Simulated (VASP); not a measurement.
# LuSb (Fm-3m) in VASP: notebook

LuSb is run at these levels: PBEsol, r2SCAN; tasks: single point, relaxation of cell and atoms.

All numbers are computed with VASP 6.6.1; they aren't measurements. Logs are shortened: lines on timing, memory, paths and dates and some standing lists are left out, and cuts for length are marked.

## 1. The cell of the first run

Symmetry: Fm-3m, No. 225, cubic system. Conventional cell: a = 5.996 Å, b = 5.996 Å, c = 5.996 Å, α = 90.00°, β = 90.00°, γ = 90.00°. Within 3.9 Å of Lu (site symmetry m-3m) lie 6 Sb at 3.00 Å. Sb (site symmetry m-3m) has 6 Lu at 3.00 Å within 3.9 Å.

## 2. Single point, PBEsol

INCAR reads:

```
  ALGO = Normal
  EDIFF = 1E-6
  ENCUT = 520
  GGA = PS
  ISIF = 2
  ISMEAR = -1
  LASPH = True
  LCHARG = False
  LREAL = False
  LWAVE = False
  NBANDS = 22
  NELM = 60
  PREC = Accurate
  SIGMA = 0.05
```

KPOINTS reads:

```
k-points
0
Gamma
  14 14 14
```

POSCAR reads:

```
LuSb
1.0
    0.0000000000      2.9982466489      2.9982466489
    2.9982466489      0.0000000000      2.9982466489
    2.9982466489      2.9982466489      0.0000000000
Lu Sb
1 1
Direct
    0.0000000000      0.0000000000      0.0000000000
    0.5000000000      0.5000000000      0.5000000000
```

Potentials or basis: VASP PAW PBE potentials, release 64 (Lu, Sb).

On the command line:

```
$ cat potpaw_PBE.64/Lu/POTCAR potpaw_PBE.64/Sb/POTCAR > POTCAR
$ mpirun -np 1 vasp_std > vasp.out
```

OUTCAR:

```text
EDIFF = 1E-6
   ENCUT = 520
   GGA = PS
   ISIF = 2
   ISMEAR = -1
   LASPH = True
   LREAL = False
   NELM = 60
   PREC = Accurate

 ion  position               nearest neighbor table
   1  0.000  0.000  0.000-   2 3.00   2 3.00   2 3.00   2 3.00   2 3.00   2 3.00
   2  0.500  0.500  0.500-   1 3.00   1 3.00   1 3.00   1 3.00   1 3.00   1 3.00

  LATTYP: Found a face centered cubic cell.
 ALAT       =     5.9964932978

  Lattice vectors:

 A1 = (   0.0000000000,   2.9982466489,   2.9982466489)
 A2 = (   2.9982466489,   0.0000000000,   2.9982466489)
 A3 = (   2.9982466489,   2.9982466489,   0.0000000000)

Analysis of symmetry for initial positions (statically):
=====================================================================
 Subroutine PRICEL returns:
 Original cell was already a primitive cell.

 Routine SETGRP: Setting up the symmetry group for a
 face centered cubic supercell.

 Subroutine GETGRP returns: Found 48 space group operations
 (whereof 48 operations were pure point group operations)
 out of a pool of 48 trial point group operations.

The static configuration has the point symmetry O_h .

Analysis of symmetry for dynamics (positions and initial velocities):
=====================================================================
 Subroutine PRICEL returns:
 Original cell was already a primitive cell.

 Routine SETGRP: Setting up the symmetry group for a
 face centered cubic supercell.

 Subroutine GETGRP returns: Found 48 space group operations
 (whereof 48 operations were pure point group operations)
 out of a pool of 48 trial point group operations.

The dynamic configuration has the point symmetry O_h .

 Subroutine INISYM returns: Found 48 space group operations
 (whereof 48 operations are pure point group operations),
 and found     1 'primitive' translations

----------------------------------------------------------------------------------------

                                     Primitive cell

  volume of cell :      53.9054

  direct lattice vectors                    reciprocal lattice vectors
     0.000000000  2.998246649  2.998246649    -0.166764132  0.166764132  0.166764132
     2.998246649  0.000000000  2.998246649     0.166764132 -0.166764132  0.166764132
     2.998246649  2.998246649  0.000000000     0.166764132  0.166764132 -0.166764132

  length of vectors
[... 70 lines left out ...]
   NGX,Y,Z   is equivalent  to a cutoff of  12.55, 12.55, 12.55 a.u.
   NGXF,Y,Z  is equivalent  to a cutoff of  25.09, 25.09, 25.09 a.u.
 SYSTEM =  unknown system
   PREC   = accura    normal or accurate (medium, high low for compatibility)
   ISTART =      0    job   : 0-new  1-cont  2-samecut
   ICHARG =      2    charge: 1-file 2-atom 10-const
   ISPIN  =      1    spin polarized calculation?
   LNONCOLLINEAR =      F non collinear calculations
   LSORBIT =      F    spin-orbit coupling
   LASPH  =      T    aspherical Exc in radial PAW
   ENCUT  =  520.0 eV  38.22 Ry    6.18 a.u.   7.88  7.88  7.88*2*pi/ulx,y,z
   NELM   =     60;   NELMIN=  2; NELMDL= -5     # of ELM steps
   EDIFF  = 0.1E-05   stopping-criterion for ELM
   LREAL  =      F    real-space projection
   EDIFFG = 0.1E-04   stopping-criterion for IOM
   NSW    =      0    number of steps for IOM
   IBRION =     -1    ionic relax: 0-MD 1-quasi-New 2-CG
   NFREE  =      0    steps in history (QN), initial steepest desc. (CG)
   ISIF   =      2    stress and relaxation
   ISYM   =      2    0-nonsym 1-usesym 2-fastsym
   POTIM  = 0.5000    time-step for ionic-motion
   TEBEG  =    0.0;   TEEND  =   0.0 temperature during run
   PSTRESS=    0.0 pullay stress
   NELECT =      30.0000    total number of electrons
   NUPDOWN=      -1.0000    fix difference up-down
   EMIN   =  10.00;   EMAX   =-10.00  energy-range for DOS
   EFERMI =   0.00;   METHOD = LEGACY
   ISMEAR =    -1;   SIGMA  =   0.05  broadening in eV -4-tet -1-fermi 0-gaus
   EFERMI_NEDOS =   21; number of points for ismear=-14 and -15
   IALGO  =     38    algorithm
   IMIX   =      4    mixing-type and parameters
     AMIX     =   0.40;   BMIX     =  1.00
     AMIX_MAG =   1.60;   BMIX_MAG =  1.00
  volume/ion in A,a.u.               =      26.95       181.89
  Fermi-wavevector in a.u.,A,eV,Ry     =   1.346598  2.544701 24.671792  1.813326
  Thomas-Fermi vector in A             =   2.474417
   LORBIT       =      0    0 simple, 1 ext, 2 COOP (PROOUT), +10 PAW based schemes
   GGA     = PS    functional components
   LHFCALC =     F    Hartree Fock is set to
   AEXX    =    0.0000 exact exchange contribution
   IVDW    =     0    specifies the selected vdW correction
   LEPSILON=     F    determine dielectric tensor
   LRPA    =     F    only Hartree local field effects (RPA)
 non-spin polarized calculation
  energy-cutoff  :      520.00
  volume of cell :       53.91
 maximum number of plane-waves:      1468
   NGX = 15   NGY = 15   NGZ = 15

 number of electron      30.0000000 magnetization

 Free energy of the ion-electron system (eV)
  ---------------------------------------------------
  ext. energy  EPLUGINS =         0.00000000
  ---------------------------------------------------
  free energy    TOTEN  =       -11.55030462 eV

  energy without entropy =      -11.54747384  energy(sigma->0) =      -11.54888923

 E-fermi :   5.0845     XC(G=0): -10.6090

 val. band max:        5.0707128414   @ k =  -0.0714   0.0714   0.0000
 cond. band min:       5.0991136871   @ k =  -0.0714   0.0714   0.0000
 fundamental gap:      0.0284008458
 Fermi energy:         5.0845447908

 k-point     1 :       0.0000    0.0000    0.0000
  band No.  band energies     occupation
      1     -51.3536      2.00000
      2     -22.0075      2.00000
      3     -22.0075      2.00000
      4     -22.0075      2.00000
      5      -5.4782      2.00000
      6      -0.0915      2.00000
[... 589 lines left out ...]
     21      11.7173      0.00000
     22      13.4677      0.00000

 [... further k-points ...]
[... 5 lines left out ...]
  --------------------------------------------------------------------------------------
  -------------------------------------------------------------------------------------
  Total        0.1013645      0.1013645      0.1013645      0.0000000      0.0000000      0.0000000
  in kB        3.0127604      3.0127604      3.0127604      0.0000000      0.0000000      0.0000000
  external PRESSURE =       3.0127604 kB  Pullay stress =       0.0000000 kB

 VOLUME and BASIS-vectors are now :
 -----------------------------------------------------------------------------
  energy-cutoff  :      520.00
  volume of cell :       53.91
      direct lattice vectors                 reciprocal lattice vectors
     0.000000000  2.998246649  2.998246649    -0.166764132  0.166764132  0.166764132
     2.998246649  0.000000000  2.998246649     0.166764132 -0.166764132  0.166764132
     2.998246649  2.998246649  0.000000000     0.166764132  0.166764132 -0.166764132

 POSITION                                       TOTAL-FORCE (eV/Angst)
 -----------------------------------------------------------------------------------
      0.00000      0.00000      0.00000         0.000000      0.000000      0.000000
      2.99825      2.99825      2.99825        -0.000000     -0.000000     -0.000000
 -----------------------------------------------------------------------------------
    total drift:                                0.000000     -0.000000     -0.000000

  FREE ENERGIE OF THE ION-ELECTRON SYSTEM (eV)
  ---------------------------------------------------
  free  energy   TOTEN  =       -11.5503046191 eV

  energy  without entropy=      -11.5474738379  energy(sigma->0) =      -11.54888923
```

OSZICAR:

```text
N       E                     dE             d eps       ncg     rms          rms(c)
DAV:   1     0.140121249312E+03    0.14012E+03   -0.11821E+04  6102   0.408E+03
DAV:   2    -0.152947974640E+00   -0.14027E+03   -0.13455E+03  5198   0.478E+02
DAV:   3    -0.112933559156E+02   -0.11140E+02   -0.10999E+02  5348   0.842E+01
DAV:   4    -0.118016710221E+02   -0.50832E+00   -0.50620E+00  6764   0.156E+01
DAV:   5    -0.118121076711E+02   -0.10437E-01   -0.10433E-01  5950   0.218E+00    0.599E+00
DAV:   6    -0.115846561669E+02    0.22745E+00   -0.49760E-01  7594   0.194E+01    0.323E+00
DAV:   7    -0.115521174766E+02    0.32539E-01   -0.16953E-01  7122   0.293E+00    0.104E+00
DAV:   8    -0.115501811753E+02    0.19363E-02   -0.20212E-02  6946   0.171E+00    0.209E-01
DAV:   9    -0.115502397565E+02   -0.58581E-04   -0.10109E-03  6756   0.381E-01    0.875E-02
DAV:  10    -0.115503160675E+02   -0.76311E-04   -0.23743E-04  6512   0.139E-01    0.311E-02
DAV:  11    -0.115503051272E+02    0.10940E-04   -0.60006E-05  6652   0.605E-02    0.555E-03
DAV:  12    -0.115503046191E+02    0.50806E-06   -0.37884E-06  6274   0.169E-02
   1 F= -.11550305E+02 E0= -.11548889E+02  d E =-.283078E-02
```

stdout:

```text
POSCAR found type information on POSCAR LuSb
 POSCAR found :  2 types and       2 ions
 scaLAPACK will be used
 -----------------------------------------------------------------------------
|                                                                             |
|                                                                             |
|     You enforced a specific xc type in the INCAR file but a different       |
|     I HOPE YOU KNOW WHAT YOU ARE DOING!                                     |
|                                                                             |
 -----------------------------------------------------------------------------

 LDA part: xc-table for (Slater+PW92), standard interpolation
 POSCAR, INCAR and KPOINTS ok, starting setup
 FFT: planning ... GRIDC
 FFT: planning ... GRID_SOFT
 FFT: planning ... GRID
 WAVECAR not read
 entering main loop
```

It took 51 s on 1 thread of AMD EPYC 9R45 (Zen 5), shared host; peak memory 0.25 GiB.

Results:

```
Free energy            : -11.5503 eV
Pressure               : 0.3 GPa
Band gap on the k mesh : zero (bands 15 and 16 overlap by 1.56 eV)
```

Caveat: the PAW data sets were made with another functional, which shifts forces and pressure a little; spin-orbit coupling is left out, which moves the levels of the heavy elements.

## 3. Single point, r2SCAN

This run uses another cell than the first one, of 28.03 Å³/atom.

POSCAR reads:

```
LuSb
1.0
    0.0000000000      3.0377985714      3.0377985714
    3.0377985714      0.0000000000      3.0377985714
    3.0377985714      3.0377985714      0.0000000000
Lu Sb
1 1
Direct
    0.0000000000      0.0000000000      0.0000000000
    0.5000000000      0.5000000000      0.5000000000
```

INCAR.step1 reads:

```
  PREC = Accurate
  ENCUT = 520
  ISMEAR = -1
  SIGMA = 0.05
  LREAL = False
  LASPH = True
  NELM = 60
  NBANDS = 22
  GGA = PE
  ALGO = Normal
  EDIFF = 1E-4
  LWAVE = True
  LCHARG = False
```

INCAR.step2 reads:

```
  PREC = Accurate
  ENCUT = 520
  EDIFF = 1E-6
  ISMEAR = -1
  SIGMA = 0.05
  LREAL = False
  LASPH = True
  NELM = 60
  ALGO = Normal
  ISIF = 2
  LWAVE = False
  LCHARG = False
  METAGGA = R2SCAN
  LMIXTAU = True
  NBANDS = 22
  ISTART = 1
```

KPOINTS reads:

```
regular mesh
0
Gamma
  14 14 14
```

Potentials or basis: VASP PAW PBE potentials, release 64 (Lu, Sb).

On the command line:

```
$ cat potpaw_PBE.64/Lu/POTCAR potpaw_PBE.64/Sb/POTCAR > POTCAR
$ cp INCAR.step1 INCAR
$ mpirun -np 1 vasp_std > vasp.out
$ cp INCAR.step2 INCAR
$ mpirun -np 1 vasp_std > vasp.out
```

It took 3.1 min on 1 thread of AMD EPYC 9R45 (Zen 5), shared host; peak memory 0.27 GiB.

Results (log left out):

```
Free energy            : -66.1914 eV
Pressure               : 0.4 GPa
Band gap on the k mesh : zero (bands 15 and 16 overlap by 1.05 eV)
```

Levels at points of the mesh, in eV from the Fermi level:
| k point | band 13 | band 14 | band 15 | band 16 | band 17 | band 18 |
| --- | --- | --- | --- | --- | --- | --- |
| (0.00, 0.00, 0.00) | 0.68 | 0.68 | 0.68 | 1.35 | 1.35 | 1.35 |
| (0.50, 0.00, 0.00) | -5.13 | -2.06 | -2.06 | 3.47 | 3.50 | 3.50 |
| (0.50, 0.50, 0.00) | -3.63 | -1.14 | -1.14 | -0.37 | 2.01 | 2.95 |

Caveat: the PAW data sets were made with another functional, which shifts forces and pressure a little; spin-orbit coupling is left out, which moves the levels of the heavy elements.

## 4. Relaxation of cell and atoms, PBEsol

This run uses another cell than the first one, of 28.08 Å³/atom.

INCAR reads:

```
ALGO     = Normal         # electronic algorithm
EDIFF    = 1E-6           # SCF threshold, eV
EDIFFG   = -0.002         # ionic threshold
ENCUT    = 600            # plane-wave cutoff, eV
GGA      = PS             # functional
IBRION   = 2              # ionic algorithm
ISIF     = 3              # what is computed and relaxed
ISMEAR   = -1             # smearing method
LASPH    = T              # aspherical terms in the spheres
LCHARG   = F              # write CHGCAR
LREAL    = F              # projectors in reciprocal space
LWAVE    = F              # write WAVECAR
NELM     = 100            # most SCF steps
NSW      = 100            # ionic steps
PREC     = Accurate       # precision mode
SIGMA    = 0.05           # smearing width, eV
```

KPOINTS reads:

```
k-points
0
Gamma
  14 14 14
```

POSCAR reads:

```
LuSb
1.0
    0.0000000000      3.0393308489      3.0393308489
    3.0393308489      0.0000000000      3.0393308489
    3.0393308489      3.0393308489      0.0000000000
Lu Sb
1 1
Direct
    0.0000000000      0.0000000000      0.0000000000
    0.5000000000      0.5000000000      0.5000000000
```

On the command line:

```
$ cat potpaw_PBE.64/Lu/POTCAR potpaw_PBE.64/Sb/POTCAR > POTCAR
$ mpirun -np 1 vasp_std > vasp.out
```

It took 5.6 min on 1 thread of AMD EPYC 9R45 (Zen 5), shared host; peak memory 0.3 GiB.

It converged, with:

| Property | Result |
| --- | --- |
| Free energy | -11.5513 eV |
| Relaxed volume | 27.07 Å³/atom |
| Relaxed cell | a = 4.246 Å, b = 4.246 Å, c = 4.246 Å, α = 60.00°, β = 60.00°, γ = 60.00° |
| Space group after relaxing (to 0.1 Å) | Fm-3m (No. 225) |
| Energy gained by relaxing | 7.5 meV/atom |
| Ionic steps | 11 |
| Pressure after relaxing | 0.0 GPa |
| Band gap on the k mesh | zero (bands 15 and 16 overlap by 1.53 eV) |

Step by step:
| step | energy change (eV) | largest force (eV/Å) | pressure (GPa) | volume (Å³) |
| --- | --- | --- | --- | --- |
| 1 | 0.0000 | 0.0000 | -2.22 | 56.15 |
| 2 | -0.0105 | 0.0000 | 1.44 | 53.05 |
| 3 | -0.0151 | 0.0000 | 0.10 | 54.09 |
| 4 | -0.0151 | 0.0000 | -0.06 | 54.18 |
| 5 | -0.0151 | 0.0000 | -0.05 | 54.14 |
| 6 | -0.0151 | 0.0000 | -0.03 | 54.14 |
| 7 | -0.0151 | 0.0000 | -0.02 | 54.14 |
| 8 | -0.0151 | 0.0000 | -0.04 | 54.14 |
| 9 | -0.0151 | 0.0000 | -0.04 | 54.14 |
| 10 | -0.0151 | 0.0000 | -0.03 | 54.14 |
| 11 | -0.0151 | 0.0000 | -0.01 | 54.14 |

Final structure:
```
Lu Sb
1.0
     0.00000    3.00250    3.00250
     3.00250    0.00000    3.00250
     3.00250    3.00250    0.00000
Lu Sb
1 1
Direct
  0.00000 0.00000 0.00000
  0.50000 0.50000 0.50000
```

Levels at points of the mesh, in eV from the Fermi level:
| k point | band 12 | band 13 | band 14 | band 15 | band 16 | band 17 | band 18 | band 19 |
| --- | --- | --- | --- | --- | --- | --- | --- | --- |
| (0.00, 0.00, 0.00) | -5.14 | 0.95 | 0.95 | 0.95 | 1.19 | 1.19 | 1.19 | 1.99 |
| (0.50, 0.00, 0.00) | -5.12 | -5.01 | -1.88 | -1.88 | 3.21 | 3.33 | 3.33 | 3.45 |
| (0.50, 0.50, 0.00) | -5.15 | -3.39 | -0.86 | -0.86 | -0.59 | 1.77 | 2.97 | 4.14 |

Caveat: the PAW data sets were made with another functional, which shifts forces and pressure a little; spin-orbit coupling is left out, which moves the levels of the heavy elements.

## 5. The runs side by side

```csv
task,level,cell,cutoff (eV),gap on the mesh (eV),pressure (GPa)
single point,PBEsol,"a = 4.240 Å, angles 60.0°, 2 atoms",520,none,0.3
single point,r2SCAN,"a = 4.296 Å, angles 60.0°, 2 atoms",520,none,0.4
relaxation of cell and atoms,PBEsol,"relaxed from a = 4.298 Å, angles 60.0°, 2 atoms",600,none,0.0
```

Alike in all rows: potentials or basis VASP PAW PBE potentials, release 64 (Lu, Sb); no spin polarisation; k mesh 14 × 14 × 14; smearing fermi-dirac 0.05 eV.

Caveats: the PAW data sets were made with another functional, which shifts forces and pressure a little; spin-orbit coupling is left out, which moves the levels of the heavy elements.

Absolute energies hang on the potentials; compare differences alone.
